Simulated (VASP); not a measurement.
# YCu (Pm-3m) in VASP: single point with PBEsol

Aim: the single point of YCu with PBEsol.

Everything below comes from runs of VASP 6.6.1. Logs are shortened: lines on timing, memory, paths and dates and some standing lists are left out, and cuts for length are marked.

### Step 1. The structure

Symmetry: Pm-3m, No. 221, cubic system. Conventional cell: a = 3.458 Å, b = 3.458 Å, c = 3.458 Å, α = 90.00°, β = 90.00°, γ = 90.00°. Y (site symmetry m-3m) has 8 Cu at 2.99 Å as nearest neighbours. Cu (site symmetry m-3m) is surrounded by 8 Y at 2.99 Å.

The cell comes from a database or a generator and needn't be the stable form of this composition.

### Step 2. Single point, PBEsol

INCAR

```
SYSTEM = YCu
PREC     = Accurate       ! precision mode
ENCUT    = 520            ! plane-wave cutoff, eV
EDIFF    = 1E-7           ! SCF threshold, eV
ISMEAR   = 1              ! smearing method
SIGMA    = 0.1            ! smearing width, eV
LREAL    = .False.        ! projectors in reciprocal space
LASPH    = .True.         ! aspherical terms in the spheres
NELM     = 100            ! most SCF steps
ALGO     = Normal         ! electronic algorithm
ISIF     = 2              ! what is computed and relaxed
LWAVE    = .False.        ! write WAVECAR
LCHARG   = .False.        ! write CHGCAR
GGA      = PS             ! functional
NBANDS   = 18             ! bands
```

KPOINTS

```
regular mesh
0
Gamma
  6 6 6
  0 0 0
```

POSCAR

```
YCu
1.0
    3.4581153900      0.0000000000      0.0000000000
    0.0000000000      3.4581153900      0.0000000000
    0.0000000000      0.0000000000      3.4581153900
Y Cu
1 1
Direct
    0.0000000000      0.0000000000      0.0000000000
    0.5000000014      0.5000000014      0.5000000014
```

Potentials or basis: VASP PAW PBE potentials, release 64 (Y_sv, Cu).

The run is started by

```console
$ cat potpaw_PBE.64/Y_sv/POTCAR potpaw_PBE.64/Cu/POTCAR > POTCAR
$ mpirun -np 1 vasp_std > vasp.out
```

OUTCAR:

```text
SYSTEM = YCu
   PREC = Accurate
   ENCUT = 520
   EDIFF = 1E-7
   ISMEAR = 1
   LREAL = .False.
   LASPH = .True.
   NELM = 100
   ISIF = 2
   GGA = PS

 ion  position               nearest neighbor table
   1  0.000  0.000  0.000-   2 2.99   2 2.99   2 2.99   2 2.99   2 2.99   2 2.99   2 2.99   2 2.99

   2  0.500  0.500  0.500-   1 2.99   1 2.99   1 2.99   1 2.99   1 2.99   1 2.99   1 2.99   1 2.99

  LATTYP: Found a simple cubic cell.
 ALAT       =     3.4581153900

  Lattice vectors:

 A1 = (   3.4581153900,   0.0000000000,   0.0000000000)
 A2 = (   0.0000000000,   3.4581153900,   0.0000000000)
 A3 = (   0.0000000000,   0.0000000000,   3.4581153900)

Analysis of symmetry for initial positions (statically):
=====================================================================
 Subroutine PRICEL returns:
 Original cell was already a primitive cell.

 Routine SETGRP: Setting up the symmetry group for a
 simple cubic supercell.

 Subroutine GETGRP returns: Found 48 space group operations
 (whereof 48 operations were pure point group operations)
 out of a pool of 48 trial point group operations.

The static configuration has the point symmetry O_h .

Analysis of symmetry for dynamics (positions and initial velocities):
=====================================================================
 Subroutine PRICEL returns:
 Original cell was already a primitive cell.

 Routine SETGRP: Setting up the symmetry group for a
 simple cubic supercell.

 Subroutine GETGRP returns: Found 48 space group operations
 (whereof 48 operations were pure point group operations)
 out of a pool of 48 trial point group operations.

The dynamic configuration has the point symmetry O_h .

 Subroutine INISYM returns: Found 48 space group operations
 (whereof 48 operations are pure point group operations),
 and found     1 'primitive' translations

----------------------------------------------------------------------------------------

                                     Primitive cell

  volume of cell :      41.3541

  direct lattice vectors                    reciprocal lattice vectors
     3.458115390  0.000000000  0.000000000     0.289174850  0.000000000  0.000000000
     0.000000000  3.458115390  0.000000000     0.000000000  0.289174850  0.000000000
     0.000000000  0.000000000  3.458115390     0.000000000  0.000000000  0.289174850

  length of vectors
     3.458115390  3.458115390  3.458115390     0.289174850  0.289174850  0.289174850

  position of ions in fractional coordinates (direct lattice)
     0.000000000  0.000000000  0.000000000
     0.500000001  0.500000001  0.500000001

  ion indices of the primitive-cell ions
   primitive index   ion index
                 1           1
                 2           2

----------------------------------------------------------------------------------------

 KPOINTS: regular mesh

Automatic generation of k-mesh.
 Grid dimensions read from file:
 generate k-points for:    6    6    6

 Generating k-lattice:

  Cartesian coordinates                     Fractional coordinates (reciprocal lattice)
     0.048195808  0.000000000  0.000000000     0.166666667  0.000000000  0.000000000
     0.000000000  0.048195808  0.000000000     0.000000000  0.166666667  0.000000000
     0.000000000  0.000000000  0.048195808     0.000000000  0.000000000  0.166666667

  Length of vectors
     0.048195808  0.048195808  0.048195808

  Shift w.r.t. Gamma in fractional coordinates (k-lattice)
     0.000000000  0.000000000  0.000000000

 Subroutine IBZKPT returns following result:
 ===========================================

 Found     20 irreducible k-points:

 Following reciprocal coordinates:
            Coordinates               Weight
  0.000000  0.000000  0.000000      1.000000
  0.166667  0.000000  0.000000      6.000000
  0.333333  0.000000  0.000000      6.000000
  0.500000  0.000000  0.000000      3.000000
  0.166667  0.166667  0.000000     12.000000
  0.333333  0.166667  0.000000     24.000000
[... 12 lines left out ...]
  0.500000  0.500000  0.333333      6.000000
  0.500000  0.500000  0.500000      1.000000
   k-points           NKPTS =     20   k-points in BZ     NKDIM =     20   number of bands    NBANDS=     18
   number of dos      NEDOS =    301   number of ions     NIONS =      2
   total plane-waves  NPLWV =  21952
   dimension x,y,z NGX =    28 NGY =   28 NGZ =   28
   dimension x,y,z NGXF=    56 NGYF=   56 NGZF=   56
   ions per type =               1   1
   NGX,Y,Z   is equivalent  to a cutoff of  13.46, 13.46, 13.46 a.u.
   NGXF,Y,Z  is equivalent  to a cutoff of  26.92, 26.92, 26.92 a.u.
 SYSTEM =  YCu
   PREC   = accura    normal or accurate (medium, high low for compatibility)
   ISTART =      0    job   : 0-new  1-cont  2-samecut
   ICHARG =      2    charge: 1-file 2-atom 10-const
   ISPIN  =      1    spin polarized calculation?
   LNONCOLLINEAR =      F non collinear calculations
   LSORBIT =      F    spin-orbit coupling
   LASPH  =      T    aspherical Exc in radial PAW
   ENCUT  =  520.0 eV  38.22 Ry    6.18 a.u.   6.43  6.43  6.43*2*pi/ulx,y,z
   NELM   =    100;   NELMIN=  2; NELMDL= -5     # of ELM steps
   EDIFF  = 0.1E-06   stopping-criterion for ELM
   LREAL  =      F    real-space projection
   EDIFFG = 0.1E-05   stopping-criterion for IOM
   NSW    =      0    number of steps for IOM
   IBRION =     -1    ionic relax: 0-MD 1-quasi-New 2-CG
   NFREE  =      0    steps in history (QN), initial steepest desc. (CG)
   ISIF   =      2    stress and relaxation
   ISYM   =      2    0-nonsym 1-usesym 2-fastsym
   POTIM  = 0.5000    time-step for ionic-motion
   TEBEG  =    0.0;   TEEND  =   0.0 temperature during run
   PSTRESS=    0.0 pullay stress
   NELECT =      22.0000    total number of electrons
   NUPDOWN=      -1.0000    fix difference up-down
   EMIN   =  10.00;   EMAX   =-10.00  energy-range for DOS
   EFERMI =   0.00;   METHOD = LEGACY
   ISMEAR =     1;   SIGMA  =   0.10  broadening in eV -4-tet -1-fermi 0-gaus
   EFERMI_NEDOS =   21; number of points for ismear=-14 and -15
   IALGO  =     38    algorithm
   IMIX   =      4    mixing-type and parameters
     AMIX     =   0.40;   BMIX     =  1.00
     AMIX_MAG =   1.60;   BMIX_MAG =  1.00
  volume/ion in A,a.u.               =      20.68       139.54
  Fermi-wavevector in a.u.,A,eV,Ry     =   1.326507  2.506735 23.941098  1.759621
  Thomas-Fermi vector in A             =   2.455889
   LORBIT       =      0    0 simple, 1 ext, 2 COOP (PROOUT), +10 PAW based schemes
   GGA     = PS    functional components
   LHFCALC =     F    Hartree Fock is set to
   AEXX    =    0.0000 exact exchange contribution
   IVDW    =     0    specifies the selected vdW correction
   LEPSILON=     F    determine dielectric tensor
   LRPA    =     F    only Hartree local field effects (RPA)
 non-spin polarized calculation
 Methfessel and Paxton  Order N= 1 SIGMA  =   0.10
  energy-cutoff  :      520.00
  volume of cell :       41.35
 maximum number of plane-waves:      1141
 NGX is ok and might be reduce to    28
   NGX = 13   NGY = 13   NGZ = 13

 number of electron      22.0000018 magnetization

 Free energy of the ion-electron system (eV)
  ---------------------------------------------------
  ext. energy  EPLUGINS =         0.00000000
  ---------------------------------------------------
  free energy    TOTEN  =       -11.58019105 eV

  energy without entropy =      -11.58035076  energy(sigma->0) =      -11.58024429

 E-fermi :   4.4849     XC(G=0): -10.8493

 val. band max:        4.4633922205   @ k =   0.5000   0.5000   0.1667
 cond. band min:       4.7941706761   @ k =   0.5000   0.3333   0.1667
 fundamental gap:      0.3307784556
 Fermi energy:         4.4849254210

 k-point     1 :       0.0000    0.0000    0.0000
  band No.  band energies     occupation
      1     -37.9400      2.00000
      2     -17.7613      2.00000
      3     -17.7613      2.00000
      4     -17.7613      2.00000
      5      -1.8927      2.00000
      6       1.0358      2.00000
[... 10 lines left out ...]
     17      10.6872      0.00000
     18      10.6872      0.00000

 k-point     2 :       0.1667    0.0000    0.0000
  band No.  band energies     occupation
      1     -37.9310      2.00000
      2     -17.8812      2.00000
      3     -17.7513      2.00000
      4     -17.7513      2.00000
      5      -1.4367      2.00000
      6       1.1287      2.00000
[... 10 lines left out ...]
     17      12.3361      0.00000
     18      12.3361      0.00000

 k-point     3 :       0.3333    0.0000    0.0000
  band No.  band energies     occupation
      1     -37.9130      2.00000
      2     -18.1123      2.00000
      3     -17.7314      2.00000
      4     -17.7314      2.00000
      5      -0.2219      2.00000
      6       1.3282      2.00000
[... 10 lines left out ...]
     17      14.3242      0.00000
     18      14.5922      0.00000

 k-point     4 :       0.5000    0.0000    0.0000
  band No.  band energies     occupation
      1     -37.9040      2.00000
      2     -18.2239      2.00000
      3     -17.7214      2.00000
      4     -17.7214      2.00000
      5       0.9737      2.00000
      6       1.4361      2.00000
[... 291 lines left out ...]
      4     -18.0023      2.00000
      5       1.3750      2.00000
      6       1.4049      2.00000
[... 10 lines left out ...]
     17      11.3839      0.00000
     18      14.4713      0.00000

 k-point    19 :       0.5000    0.5000    0.3333
  band No.  band energies     occupation
      1     -37.8444      2.00000
      2     -18.1070      2.00000
      3     -18.1070      2.00000
      4     -17.9923      2.00000
      5       1.4338      2.00000
      6       1.5045      2.00000
[... 10 lines left out ...]
     17      10.8318      0.00000
     18      12.7403      0.00000

 k-point    20 :       0.5000    0.5000    0.5000
  band No.  band energies     occupation
      1     -37.8360      2.00000
      2     -18.0928      2.00000
      3     -18.0928      2.00000
      4     -18.0928      2.00000
      5       1.5323      2.00000
      6       1.5323      2.00000
[... 10 lines left out ...]
     17      11.0612      0.00000
     18      11.0612      0.00000

------------------------ aborting loop because EDIFF is reached ----------------------------------------

  FORCE on cell =-STRESS in cart. coord.  units (eV):
  Direction    XX          YY          ZZ          XY          YZ          ZX
  --------------------------------------------------------------------------------------
  -------------------------------------------------------------------------------------
  Total       -0.5085072     -0.5085072     -0.5085072      0.0000000     -0.0000000      0.0000000
  in kB      -19.7010452    -19.7010452    -19.7010452      0.0000000     -0.0000000      0.0000000
  external PRESSURE =     -19.7010452 kB  Pullay stress =       0.0000000 kB

 VOLUME and BASIS-vectors are now :
 -----------------------------------------------------------------------------
  energy-cutoff  :      520.00
  volume of cell :       41.35
      direct lattice vectors                 reciprocal lattice vectors
     3.458115390  0.000000000  0.000000000     0.289174850  0.000000000  0.000000000
     0.000000000  3.458115390  0.000000000     0.000000000  0.289174850  0.000000000
     0.000000000  0.000000000  3.458115390     0.000000000  0.000000000  0.289174850

 POSITION                                       TOTAL-FORCE (eV/Angst)
 -----------------------------------------------------------------------------------
      0.00000      0.00000      0.00000         0.000000      0.000000      0.000000
      1.72906      1.72906      1.72906         0.000000      0.000000      0.000000
 -----------------------------------------------------------------------------------
    total drift:                               -0.000001     -0.000001     -0.000001

  FREE ENERGIE OF THE ION-ELECTRON SYSTEM (eV)
  ---------------------------------------------------
  free  energy   TOTEN  =       -11.5801910529 eV

  energy  without entropy=      -11.5803507610  energy(sigma->0) =      -11.58024429
```

Run time: 13 s. Hardware: 1 thread of AMD EPYC 9R45 (Zen 5), shared host; peak memory 0.15 GiB.

What came out:

| Property | Result |
| --- | --- |
| Free energy | -11.5802 eV |
| Pressure | -2.0 GPa |
| Band gap on the k mesh | none (metal or under the smearing width) |

Levels at points of the mesh, in eV from the Fermi level:
```
           k point  band 9  band 10  band 11  band 12  band 13  band 14
(0.00, 0.00, 0.00)   -2.72    -2.72     0.62     0.62     4.94     4.94
(0.50, 0.00, 0.00)   -2.77    -2.64    -1.91     0.49     1.93     1.93
(0.50, 0.50, 0.00)   -2.43    -1.90     0.79     0.79     1.04     3.56
(0.50, 0.50, 0.50)   -2.42    -1.51    -1.51    -1.51     1.77     6.39
```

Caveat: the PAW data sets were made with another functional, which shifts forces and pressure a little.
